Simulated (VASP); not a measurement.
# MnAu: energy along a vibration (SMASS = -2)

MnAu, R3m (no. 160), 2 atoms in the cell. R2SCAN, energy along a line of displacements; PAW potentials Au, Mn (PBE set).

Space group without the displacement: Pm-3m (no. 221); Mode: optical mode at Gamma along [111]; Step along the mode (Å): 0.02.

## Input

INCAR:
```
SYSTEM = MnAu
  METAGGA = R2SCAN
  LMIXTAU = .True.
  PREC = Accurate
  ENCUT = 360
  EDIFF = 1E-7
  ALGO = Normal
  LREAL = .False.
  LASPH = .True.
  ISMEAR = 1
  SIGMA = 0.15
  ISYM = 0
  LWAVE = .False.
  LCHARG = .False.
  IBRION = 0
  SMASS = -2
  POTIM = 1
  NSW = 9
  NELMIN = 4
  IWAVPR = 11
  KPAR = 2
  ISPIN = 2
  MAGMOM = 0 4
```

KPOINTS:
```
Automatic mesh
0
Gamma
  9 9 9
  0 0 0
```

POSCAR:
```
MnAu
1.0
    3.2077580700      0.0000000000      0.0000000000
    0.0000000000      3.2077580700      0.0000000000
    0.0000000000      0.0000000000      3.2077580700
Au Mn
1 1
Direct
   -0.0031402543     -0.0031402543     -0.0031402543
    0.5112585939      0.5112585939      0.5112585939

    0.0025182941   0.0025182941   0.0025182941
   -0.0090287113  -0.0090287113  -0.0090287113
```

Commands:
```
cat potpaw_PBE.64/Au/POTCAR potpaw_PBE.64/Mn/POTCAR > POTCAR
mpirun -np 2 vasp_std > vasp.out
```

## Result

- Harmonic frequency (THz, negative if unstable): 4.93
- Force constant (eV/Å²): 4.27
- Cubic term (eV/Å³): 0.0
- Quartic term (eV/Å⁴): 4

Energy along the mode:

| Displacement (Å) | Energy (meV) |
|---|---|
| -0.080 | 13.806 |
| -0.060 | 7.730 |
| -0.040 | 3.423 |
| -0.020 | 0.855 |
| 0.000 | 0.000 |
| 0.020 | 0.855 |
| 0.040 | 3.423 |
| 0.060 | 7.730 |
| 0.080 | 13.806 |

OSZICAR:
```
N       E                     dE             d eps       ncg     rms          rms(c)
DAV:   1     0.301914598966E+02    0.30191E+02   -0.67193E+03 22458   0.972E+02
DAV:   2    -0.675148106105E+02   -0.97706E+02   -0.86256E+02 22135   0.235E+02
DAV:   3    -0.707819983185E+02   -0.32672E+01   -0.32053E+01 28520   0.521E+01
DAV:   4    -0.708294932856E+02   -0.47495E-01   -0.47453E-01 24774   0.536E+00
DAV:   5    -0.708315678337E+02   -0.20745E-02   -0.20745E-02 34468   0.129E+00    0.122E+01
DAV:   6    -0.661029151659E+02    0.47287E+01   -0.15538E+01 29020   0.712E+01    0.160E+01
DAV:   7    -0.658723177247E+02    0.23060E+00   -0.14255E+00 28262   0.403E+01    0.751E+00
DAV:   8    -0.659523887762E+02   -0.80071E-01   -0.13432E-01 28984   0.388E+00    0.390E+00
DAV:   9    -0.659597666398E+02   -0.73779E-02   -0.52584E-02 29210   0.413E+00    0.121E+00
DAV:  10    -0.659620414019E+02   -0.22748E-02   -0.10982E-02 30787   0.104E+00    0.189E-01
DAV:  11    -0.659624229661E+02   -0.38156E-03   -0.10133E-03 30090   0.543E-01    0.146E-01
DAV:  12    -0.659624179797E+02    0.49864E-05   -0.13731E-04 32985   0.259E-01    0.631E-02
[... left out ...]
DAV:   2    -0.659574887019E+02   -0.21857E-01   -0.28539E-02 23700   0.189E+00    0.591E-01
DAV:   3    -0.659624633405E+02   -0.49746E-02   -0.28318E-03 27614   0.457E-01    0.108E-01
DAV:   4    -0.659624804797E+02   -0.17139E-04   -0.12654E-04 34724   0.148E-01    0.571E-02
DAV:   5    -0.659624605517E+02    0.19928E-04   -0.47963E-05 33911   0.805E-02    0.290E-02
DAV:   6    -0.659624602610E+02    0.29069E-06   -0.27175E-05 33603   0.822E-02    0.169E-02
DAV:   7    -0.659624597427E+02    0.51826E-06   -0.28159E-06 33774   0.251E-02    0.512E-03
DAV:   8    -0.659624599170E+02   -0.17425E-06   -0.48232E-07 28868   0.547E-03    0.229E-03
DAV:   9    -0.659624599905E+02   -0.73531E-07   -0.37522E-08 16724   0.238E-03
      9 T=  6889. E= -.65072034E+02 F= -.65962460E+02 E0= -.65961851E+02  EK= 0.89043E+00 SP= 0.00E+00 SK= 0.00E+00 mag=      4.352
```

VASP 6.6.1 took 1694 s on 2 cores (Intel Xeon Platinum 8259CL @ 2.50GHz (Skylake/Cascade Lake)), a shared host.
